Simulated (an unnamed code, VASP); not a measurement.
# C (amorphous carbon) in two plane-wave programs

Aim: how closely do two programs agree when they are given the same cell, functional and k mesh? Of the first pair: The structure shown is the start of the unnamed-code relaxation below; VASP solves that cell, so the two are compared at the walk's first step.

Program: the unnamed code. Level of theory: plane waves, with VASP 6.6.1 beside it; PBEsol. Results are calculated unless marked as measured.

### 1. The starting structure

The cell holds 100 atoms: 100 C. Its edges and angles: a = 10.011 Å, b = 9.998 Å, c = 10.037 Å, α = 93.0°, β = 95.2°, γ = 92.1°. As first built, before any earlier steps moved the atoms or strained the cell (in the runner's words): 100 atoms (100 C) placed at random at 1.74 g/cm^3, melted at 5500 K for 10 ps at fixed volume with the LCBOP (Los and Fasolino, Phys. Rev. B 68, 024107 (2003)). Quenched from 5500 K to 300 K at 100 K/ps and fixed volume, held 5 ps.

### 2. The unnamed code: relaxation, PBEsol

The unnamed code runs on its default PAW (the set named soft_2) files.

The two programs are compared at the cell with which this relaxation starts, whose forces are those of its first step.

The input, input.yaml:

```yaml
crystal:
  lattice:
    - [9.99846, -0.19375, -0.46347]
    - [-0.19181, 9.99242, -0.26642]
    - [-0.45884, -0.26642, 10.02279]
  atoms:
    - { symbol: C, position: [0.17966, 0.17471, 0.10822] }
    - { symbol: C, position: [0.11523, 0.50591, 0.89057] }
    - { symbol: C, position: [0.63679, 0.60593, 0.11068] }
    - { symbol: C, position: [0.10384, 0.04501, 0.63903] }
    - { symbol: C, position: [0.51086, 0.67113, 0.09794] }
    - { symbol: C, position: [0.66509, 0.31399, 0.52895] }
    - { symbol: C, position: [0.70535, 0.61869, 0.9908] }
    - { symbol: C, position: [0.0988, 0.7071, 0.7545] }
    - { symbol: C, position: [0.15893, 0.94945, 0.09189] }
    - { symbol: C, position: [0.799, 0.02725, 0.68841] }
    - { symbol: C, position: [0.73045, 0.81927, 0.85526] }
    - { symbol: C, position: [0.23647, 0.80659, 0.27231] }
    - { symbol: C, position: [0.09804, 0.97088, 0.76057] }
    - { symbol: C, position: [0.03084, 0.63103, 0.63474] }
    - { symbol: C, position: [0.19654, 0.24497, 0.53975] }
    - { symbol: C, position: [0.12411, 0.65092, 0.87502] }
    - { symbol: C, position: [0.80179, 0.53606, 0.79024] }
    - { symbol: C, position: [0.31343, 0.33484, 0.55945] }
    - { symbol: C, position: [0.01379, 0.38896, 0.55752] }
    - { symbol: C, position: [0.15871, 0.026, 0.32252] }
    - { symbol: C, position: [0.16866, 0.07025, 0.18277] }
    - { symbol: C, position: [0.49282, 0.37035, 0.75557] }
    - { symbol: C, position: [0.30331, 0.59506, 0.20885] }
    - { symbol: C, position: [0.42592, 0.1664, 0.9128] }
    - { symbol: C, position: [0.0284, 0.98255, 0.52916] }
    - { symbol: C, position: [0.0313, 0.69107, 0.40395] }
    - { symbol: C, position: [0.90629, 0.73824, 0.02977] }
    - { symbol: C, position: [0.92363, 0.69677, 0.15997] }
    - { symbol: C, position: [0.62222, 0.91005, 0.87442] }
    - { symbol: C, position: [0.83497, 0.8908, 0.64869] }
[... 64 atom lines left out ...]
    - { symbol: C, position: [0.89601, 0.4276, 0.7704] }
    - { symbol: C, position: [0.07108, 0.27065, 0.90958] }
    - { symbol: C, position: [0.78848, 0.26094, 0.98238] }
    - { symbol: C, position: [0.2603, 0.85116, 0.61593] }
    - { symbol: C, position: [0.34524, 0.40177, 0.94231] }
    - { symbol: C, position: [0.19544, 0.23883, 0.99719] }
kpoints:
  mp_grid: { grid: [1, 1, 1] }
hamiltonian:
  xc: pbesol
scf:
  occupations: { method: fermi_dirac, width: 0.05 }
output:
  forces: true
  eigenvalues: true
  stress: true
relax:
  f_tol: 0.05
  max_steps: 70
```

Command:

```sh
$ dft run input.yaml --threads 4 --pin off --max-ram 8192MiB --backend cpu --events-out ev --progress --plain --runs-dir out
```

Numbers of over 12 decimals in the logs are rounded to 6 here.

What it wrote:

```text
Warning: output.stress: scf.convergence.dr2_threshold = 1e-7 eV (the SCF's general default) is looser than the 1e-8 eV advised for a printed stress (1e-10 eV for each atom of the cell: 100). What an SCF threshold leaves in a stress goes as its square root, and in the free energy as the threshold itself, and one threshold admits the most on a small cell: [figures from the program's tests cut] Every solve of this run a [...]
Engine: dft, x86_64-unknown-linux-gnu
Pseudopotentials: kind: paw
Pseudopotential: C, paw, valence charge 4, recommended cutoff 420 eV (normal), C.paw
Functional definition: PBEsol
  exchange = pbesol_x
  correlation = pbesol_c
Crystal: 100 atoms, lattice volume = 998.111 Å³
Basis set: ecut = 420 eV, 19493 PW (Γ), exchange–correlation on 144×144×144 points (8 copies of the dense FFT grid, shifted against one another)
Bands: 300, of which v1, the nominal top of the filled ones, is band 200 counted from 1 (199 counted from 0)
Symmetry: 1 space group operations
Space group: P1 (ITA 1), of the structure as read, at distance tolerance 1.0e-4 Å
k-points: 1
Non-local potential: C, projectors of the file, l = 0: 2, l = 1: 2, l = 2: 1
PAW form: soft (Blöchl's): semilocal exchange-correlation on the pseudo side does not see the compensation charge
PAW frozen core: C, regenerated for the run's functional, and the local potential with it (the file was generated under x = pbe(κ = 0.804, μ = 0.219515), c = pbe(β = 0.066725))
PAW one-centre angular grid: C, 110 points (default); XC on 64 Gauss nodes
Initial density: superposition of atomic densities (neutral atoms: chi_scale 0, normalization atom), corrected by the library's trained network
Initial wavefunctions: pseudopotential atomic-orbital guess
Functional: x = pbesol(κ = 0.804, μ = 0.123457), c = pbesol(β = 0.046)
SCF iter   1: F=—  HF=-24585.401066 eV  |F-HF|=—  |Δ(HF+E_count)|=         —  Δρ=1.46e-2  dr2=3.91e0  ethr=1.77e-3  ⟨swp⟩=6.0  Hψ=1323  notcnv=0  defer=70
preconditioner: auto → Resta (q_TF=auto, 2.343 Å⁻¹)  ε∞=3.7  [insulator: Δε(μ)=0.544 eV  Ē_g=14.249 eV  σ=0.050 eV  W_gap=0.99  n_scr=224 (ndim 8)  ℏωp=23.5 eV  f_vac=0.158  D(μ)=0.38/eV (n_scr^D=0)  ε∞_Penn≈3.7]
SCF iter   2: F=—  HF=-24584.671440 eV  |F-HF|=—  |Δ(HF+E_count)|=   7.30e-1  Δρ=6.98e-3  dr2=4.46e-1  ethr=9.77e-4  ⟨swp⟩=3.0  Hψ=495  notcnv=0  defer=84
SCF iter   3: F=—  HF=-24584.617780 eV  |F-HF|=—  |Δ(HF+E_count)|=   5.37e-2  Δρ=3.72e-3  dr2=1.76e-1  ethr=1.12e-4  ⟨swp⟩=3.0  Hψ=423  notcnv=0  defer=84
SCF iter   4: F=—  HF=-24584.607109 eV  |F-HF|=—  |Δ(HF+E_count)|=   1.07e-2  Δρ=2.08e-3  dr2=1.01e-1  ethr=4.40e-5  ⟨swp⟩=2.0  Hψ=299  notcnv=0  defer=84
SCF iter   5: F=—  HF=-24584.600121 eV  |F-HF|=—  |Δ(HF+E_count)|=   6.99e-3  Δρ=7.70e-4  dr2=1.31e-2  ethr=2.52e-5  ⟨swp⟩=2.0  Hψ=345  notcnv=0  defer=84
SCF iter   6: F=—  HF=-24584.601358 eV  |F-HF|=—  |Δ(HF+E_count)|=   1.24e-3  Δρ=3.45e-4  dr2=2.20e-3  ethr=3.27e-6  ⟨swp⟩=1.0  Hψ=300  notcnv=0  defer=84
SCF iter   7: F=—  HF=-24584.601795 eV  |F-HF|=—  |Δ(HF+E_count)|=   4.38e-4  Δρ=1.74e-4  dr2=5.14e-4  ethr=5.50e-7  ⟨swp⟩=2.0  Hψ=292  notcnv=0  defer=84
SCF iter   8: F=—  HF=-24584.602110 eV  |F-HF|=—  |Δ(HF+E_count)|=   3.15e-4  Δρ=6.99e-5  dr2=1.16e-4  ethr=1.28e-7  ⟨swp⟩=2.0  Hψ=375  notcnv=0  defer=84
SCF iter   9: F=-24584.602193 eV  HF=-24584.602174 eV  |F-HF|=1.85e-5  |Δ(HF+E_count)|=   6.42e-5  Δρ=3.34e-5  dr2=2.26e-5  ethr=1.56e-8  ⟨swp⟩=19.0  Hψ=2042  notcnv=0
SCF 1 converged in 9 iterations: F = -24584.602193 eV  dr2 = 2.26e-5
  greatest PAW one-centre occupation: 0.720 electrons in one spin orbital (limit 2), on the C atom at site 57 (counted from 0), in its partial waves of l = 0
relax step   1: F+E_penalty+E_count = -24584.60219291 eV  Δ(F+E_penalty+E_count) = +0.000e0 eV  max|allowed force component| = 4.780e-1 eV/Å  Δτ_max = 0.0000 Å  (9 SCF iters, dr2 threshold 6.25e-5 eV, accepted)
Initial density: handed on by an earlier stage of this run
Initial wavefunctions: those handed on with the density
[...]
--- Relaxed structure (4 steps of the walk, 4 accepted, 0 SCFs on fresh bases) ---
  F+E_penalty+E_count = -24584.65970377 eV   max|allowed force component| = 3.047e-2 eV/Å
  atoms:
    - { symbol: C, position: [0.179516, 0.175727, 0.110290] }
    - { symbol: C, position: [0.114954, 0.506830, 0.890942] }
    - { symbol: C, position: [0.638213, 0.605107, 0.110777] }
    - { symbol: C, position: [0.102579, 0.045391, 0.638610] }
    - { symbol: C, position: [0.511528, 0.670678, 0.097592] }
    - { symbol: C, position: [0.664871, 0.313012, 0.527959] }
    - { symbol: C, position: [0.705743, 0.617886, 0.990459] }
    - { symbol: C, position: [0.097748, 0.707263, 0.754699] }
    - { symbol: C, position: [0.159235, 0.950085, 0.092388] }
    - { symbol: C, position: [0.798760, 0.027122, 0.688234] }
    - { symbol: C, position: [0.729609, 0.819173, 0.854439] }
    - { symbol: C, position: [0.237112, 0.806326, 0.272586] }
    - { symbol: C, position: [0.097050, 0.970954, 0.759804] }
    - { symbol: C, position: [0.030785, 0.630803, 0.634739] }
    - { symbol: C, position: [0.197180, 0.245080, 0.539026] }
    - { symbol: C, position: [0.123849, 0.651543, 0.875299] }
    - { symbol: C, position: [0.801318, 0.536100, 0.789277] }
    - { symbol: C, position: [0.314904, 0.334538, 0.559368] }
    - { symbol: C, position: [0.014570, 0.389458, 0.556808] }
    - { symbol: C, position: [0.160037, 0.025816, 0.322921] }
    - { symbol: C, position: [0.169561, 0.070434, 0.183702] }
    - { symbol: C, position: [0.493277, 0.369894, 0.755232] }
    - { symbol: C, position: [0.303228, 0.594036, 0.209648] }
    - { symbol: C, position: [0.424703, 0.166346, 0.914112] }
[...]
- { symbol: C, position: [0.469449, 0.788945, 0.027766] }
    - { symbol: C, position: [0.332231, 0.269462, 0.958774] }
    - { symbol: C, position: [0.895742, 0.427649, 0.769541] }
    - { symbol: C, position: [0.071532, 0.271901, 0.910626] }
    - { symbol: C, position: [0.789359, 0.261609, 0.982289] }
    - { symbol: C, position: [0.260224, 0.849644, 0.615979] }
    - { symbol: C, position: [0.345441, 0.402386, 0.943049] }
    - { symbol: C, position: [0.195270, 0.240650, 0.999933] }
```

Run time: 14 s. Hardware: 4 threads of AMD EPYC 9R45 (Zen 5), shared host; peak memory 1.2 GiB.

### 3. VASP: single point, PBEsol, start cell, pair 1

The same cell, functional, mesh and smearing now go to VASP, with its own data sets.

Lines of VASP's logs that name or quote its potential files are left out.

The input, INCAR:

```
SYSTEM = C
PREC = Accurate
ENCUT = 520
EDIFF = 1E-06
NELM = 120
ISMEAR = -1
SIGMA = 0.05
LREAL = Auto
ALGO = Normal
GGA = PS
NBANDS = 272
LORBIT = 11
LWAVE = .FALSE.
LCHARG = .FALSE.
ISIF = 2
LASPH = .TRUE.
GGA_COMPAT = .FALSE.
EFERMI = MIDGAP
NCORE = 2
```

The input, POSCAR:

```
C
1.0
    9.9984600000     -0.1937500000     -0.4634700000
   -0.1918100000      9.9924200000     -0.2664200000
   -0.4588400000     -0.2664200000     10.0227900000
C
100
Direct
    0.1796645055      0.1747067527      0.1082248038
    0.1152345576      0.5059127092      0.8905696941
    0.6367889593      0.6059259234      0.1106840873
    0.1038403939      0.0450109442      0.6390255331
    0.5108555804      0.6711259523      0.0979435479
    0.6650855435      0.3139864388      0.5289544592
    0.7053474312      0.6186918593      0.9907959021
    0.0987975184      0.7071015224      0.7544980663
    0.1589321842      0.9494471728      0.0918917802
    0.7990027029      0.0272519147      0.6884085407
    0.7304497358      0.8192693596      0.8552619861
    0.2364721728      0.8065878797      0.2723082995
    0.0980353467      0.9708783721      0.7605664549
    0.0308431010      0.6310267721      0.6347447173
    0.1965448024      0.2449736524      0.5397457694
    0.1241138330      0.6509203848      0.8750199542
    0.8017851563      0.5360645306      0.7902412081
    0.3134307778      0.3348414628      0.5594524304
    0.0137939871      0.3889555686      0.5575212732
    0.1587117620      0.0259974150      0.3225234063
    0.1686597554      0.0702504429      0.1827719487
    0.4928179241      0.3703488486      0.7555655325
    0.3033132503      0.5950618086      0.2088453374
    0.4259203102      0.1663972328      0.9128030056
    0.0284005829      0.9825528506      0.5291575049
    0.0312951814      0.6910722496      0.4039513794
    0.9062859415      0.7382421172      0.0297740260
    0.9236267717      0.6967652306      0.1599659868
    0.6222234569      0.9100517225      0.8744209831
    0.8349695365      0.8907952239      0.6486925292
[... 64 atom lines left out ...]
    0.8960089718      0.4275993890      0.7704036807
    0.0710774468      0.2706453536      0.9095818230
    0.7884818388      0.2609371091      0.9823768175
    0.2602973344      0.8511579618      0.6159268537
    0.3452363041      0.4017684387      0.9423070639
    0.1954361746      0.2388347039      0.9971883224
```

The input, KPOINTS:

```
Automatic mesh
0
Gamma
1 1 1
0 0 0
```

The projector-augmented-wave data sets are C (PBE family, release 64).

Command:

```sh
$ mpirun -np 8 vasp_gam
```

What it wrote:

```text
[banner, memory and clock lines left out]
running    8 mpi-ranks, on    1 nodes
[...]
|                                                                             |
|               ----> ADVICE to this user running VASP <----                  |
|                                                                             |
|     You enforced a specific xc type in the INCAR file but a different       |
|     [... a line on the potential file left out ...]
|     I HOPE YOU KNOW WHAT YOU ARE DOING!                                     |
|                                                                             |

 LDA part: xc-table for (Slater+PW92), standard interpolation
 POSCAR, INCAR and KPOINTS ok, starting setup
[...]
entering main loop
       N       E                     dE             d eps       ncg     rms          rms(c)
DAV:   1     0.290236153773E+04    0.29024E+04   -0.22808E+05   544   0.144E+03
DAV:   2    -0.636578129442E+03   -0.35389E+04   -0.33329E+04   696   0.335E+02
DAV:   3    -0.927858572012E+03   -0.29128E+03   -0.28378E+03   656   0.961E+01
DAV:   4    -0.936462505771E+03   -0.86039E+01   -0.85461E+01   688   0.178E+01
[...]
DAV:  17    -0.880200573130E+03   -0.20121E-04   -0.15740E-05   624   0.815E-03    0.351E-03
DAV:  18    -0.880200575978E+03   -0.28475E-05   -0.20041E-06   456   0.310E-03    0.155E-03
DAV:  19    -0.880200576760E+03   -0.78196E-06   -0.58816E-07   408   0.177E-03
   1 F= -.88020058E+03 E0= -.88019225E+03  d E =-.166630E-01
```

From OUTCAR (step 3):

```text
  FREE ENERGIE OF THE ION-ELECTRON SYSTEM (eV)
  ---------------------------------------------------
  free  energy   TOTEN  =      -880.2005767595 eV

  energy  without entropy=     -880.1839137192  energy(sigma->0) =     -880.19224524
```

The run ends at a pressure of 2.75 GPa, with forces up to 0.63 eV/Å.

### 4. Differences

Known differences besides the potentials themselves: the cutoff is 420 eV in the unnamed code and 520 eV in VASP (PREC = Accurate, projectors in real space); the unnamed code makes its cores anew for this functional, VASP keeps those of its PBE data sets. Total energies have different zeros and are not compared.

Forces on 10 of the 100 atoms, those with the largest forces and the largest differences (eV/Å; atoms numbered as in POSCAR):

```csv
atom,"unnamed code x, y, z","VASP x, y, z"
C5,"0.013, 0.275, -0.222","0.021, 0.288, -0.233"
C22,"0.034, -0.019, -0.130","0.040, -0.056, -0.233"
C23,"-0.478, -0.187, 0.283","-0.495, -0.207, 0.334"
C24,"-0.455, -0.036, -0.044","-0.494, -0.021, -0.014"
C59,"-0.341, 0.026, -0.155","-0.347, 0.047, -0.159"
C76,"0.346, -0.050, 0.057","0.376, -0.055, 0.066"
C87,"0.347, -0.231, 0.009","0.376, -0.211, -0.003"
C91,"-0.001, 0.082, 0.217","-0.005, 0.117, 0.330"
C97,"0.328, -0.040, -0.038","0.422, -0.070, -0.076"
C98,"0.027, -0.081, -0.144","0.014, -0.094, -0.254"
```

The forces differ by 24 meV/Å r.m.s., which is 18.7 % of the r.m.s. force of 0.131 eV/Å (both taken over all components).

### 5. The unnamed code: relaxation, PBEsol

The two programs are compared at the cell with which this relaxation starts, whose forces are those of its first step. The cell compared in this pair holds 1018.27 Å³, against 998.11 Å³ for the pair before.

The structure compared here is the start of the unnamed-code relaxation; VASP solves that cell, so the two are compared at the walk's first step.

Changes to input.yaml since step 2:

```diff
@@ -2,5 +2,5 @@
   lattice:
-    - [9.99846, -0.19375, -0.46347]
-    - [-0.19181, 9.99242, -0.26642]
-    - [-0.45884, -0.26642, 10.02279]
+    - [10.20044, -0.19375, -0.46347]
+    - [-0.19569, 9.99242, -0.26642]
+    - [-0.4681, -0.26642, 10.02279]
   atoms:
```

Command:

```sh
$ dft run input.yaml --threads 4 --pin off --max-ram 8192MiB --backend cpu --events-out ev --progress --plain --runs-dir out
```

What it wrote:

```text
[...]
Crystal: 100 atoms, lattice volume = 1018.274 Å³
Basis set: ecut = 420 eV, 19881 PW (Γ), exchange–correlation on 144×144×144 points (8 copies of the dense FFT grid, shifted against one another)
Bands: 300, of which v1, the nominal top of the filled ones, is band 200 counted from 1 (199 counted from 0)
Symmetry: 1 space group operations
[...]
k-points: 1
[...]
- { symbol: C, position: [0.115418, 0.505032, 0.890327] }
    - { symbol: C, position: [0.635408, 0.606739, 0.110592] }
    - { symbol: C, position: [0.104988, 0.044661, 0.639393] }
    - { symbol: C, position: [0.510105, 0.671457, 0.098251] }
    - { symbol: C, position: [0.665330, 0.314970, 0.529840] }
    - { symbol: C, position: [0.704967, 0.619481, 0.991177] }
    - { symbol: C, position: [0.099759, 0.706981, 0.754361] }
[...]
- { symbol: C, position: [0.787682, 0.260326, 0.982459] }
    - { symbol: C, position: [0.260481, 0.852599, 0.615903] }
    - { symbol: C, position: [0.344994, 0.401113, 0.941620] }
    - { symbol: C, position: [0.195546, 0.237100, 0.994579] }
```

Run time: 14 s. Hardware: 4 threads of AMD EPYC 9R45 (Zen 5), shared host; peak memory 1.2 GiB.

### 6. VASP: single point, PBEsol, start cell, pair 2

The same cell, functional, mesh and smearing now go to VASP, with its own data sets.

INCAR is that of step 3.

The input, POSCAR:

```
C
1.0
   10.2004400000     -0.1937500000     -0.4634700000
   -0.1956900000      9.9924200000     -0.2664200000
   -0.4681000000     -0.2664200000     10.0227900000
C
100
Direct
    0.1796636589      0.1747067353      0.1082247642
    0.1152281240      0.5059125764      0.8905693931
    0.6367945904      0.6059260396      0.1106843508
    0.1038421961      0.0450109814      0.6390256174
    0.5108583634      0.6711260098      0.0979436781
    0.6650936429      0.3139866060      0.5289548381
    0.7053483374      0.6186918780      0.9907959445
    0.0987950694      0.7071014718      0.7544979517
    0.1589256630      0.9494470383      0.0918914750
    0.7990024900      0.0272519103      0.6884085308
    0.7304460259      0.8192692831      0.8552618125
    0.2364710412      0.8065878563      0.2723082465
    0.0980361992      0.9708783897      0.7605664947
    0.0308427501      0.6310267649      0.6347447008
    0.1965399299      0.2449735518      0.5397455414
    0.1241098764      0.6509203031      0.8750197691
    0.8017903652      0.5360646381      0.7902414519
    0.3134281207      0.3348414080      0.5594523061
    0.0137925802      0.3889555395      0.5575212074
    0.1587147926      0.0259974776      0.3225235481
    0.1686596712      0.0702504411      0.1827719448
    0.4928173468      0.3703488367      0.7555655055
    0.3033112391      0.5950617670      0.2088452433
    0.4259174395      0.1663971735      0.9128028713
    0.0283982195      0.9825528018      0.5291573943
    0.0312952747      0.6910722515      0.4039513838
    0.9062946350      0.7382422967      0.0297744328
    0.9236297791      0.6967652926      0.1599661275
    0.6222186847      0.9100516240      0.8744207598
    0.8349711121      0.8907952564      0.6486926029
[... 64 atom lines left out ...]
    0.8960106555      0.4275994238      0.7704037595
    0.0710790792      0.2706453873      0.9095818993
    0.7884770900      0.2609370111      0.9823765953
    0.2603003930      0.8511580249      0.6159269968
    0.3452415915      0.4017685478      0.9423073113
    0.1954446707      0.2388348792      0.9971887199
```

KPOINTS is that of step 3.

Command:

```sh
$ mpirun -np 8 vasp_gam
```

What it wrote:

```text
[banner, memory and clock lines left out]
running    8 mpi-ranks, on    1 nodes
[...]
[... a notice as in an earlier step ...]

 LDA part: xc-table for (Slater+PW92), standard interpolation
 POSCAR, INCAR and KPOINTS ok, starting setup
[...]
entering main loop
       N       E                     dE             d eps       ncg     rms          rms(c)
DAV:   1     0.287701610458E+04    0.28770E+04   -0.22788E+05   544   0.144E+03
DAV:   2    -0.636590753965E+03   -0.35136E+04   -0.33090E+04   696   0.334E+02
DAV:   3    -0.924155032636E+03   -0.28756E+03   -0.27973E+03   648   0.959E+01
DAV:   4    -0.933498850349E+03   -0.93438E+01   -0.92676E+01   680   0.183E+01
[...]
DAV:  17    -0.880281125925E+03   -0.21013E-04   -0.15872E-05   616   0.836E-03    0.384E-03
DAV:  18    -0.880281128914E+03   -0.29889E-05   -0.22058E-06   448   0.332E-03    0.187E-03
DAV:  19    -0.880281129853E+03   -0.93877E-06   -0.66479E-07   384   0.196E-03
   1 F= -.88028113E+03 E0= -.88027293E+03  d E =-.163967E-01
```

OUTCAR, selected parts (step 6):

```text
  FREE ENERGIE OF THE ION-ELECTRON SYSTEM (eV)
  ---------------------------------------------------
  free  energy   TOTEN  =      -880.2811298530 eV

  energy  without entropy=     -880.2647331797  energy(sigma->0) =     -880.27293152
```

The run ends at a pressure of -1.62 GPa, with forces up to 0.49 eV/Å.

[end of part 1 of 2]

[Lines on the potential files, build, host, timing and source positions are cut from VASP's logs without a mark.]

[Logs are printed without paths, hosts, clocks, repeated set-up lines and the standing remarks that a program may print on its own settings, such as how far it seeks lower states.]

[Hosts, paths, dates, database ids (printed as entryN), source tags and the programs' standing remarks are cut or masked in the printed files.]

[VASP runs that did not converge can be left out without a line of their own.]
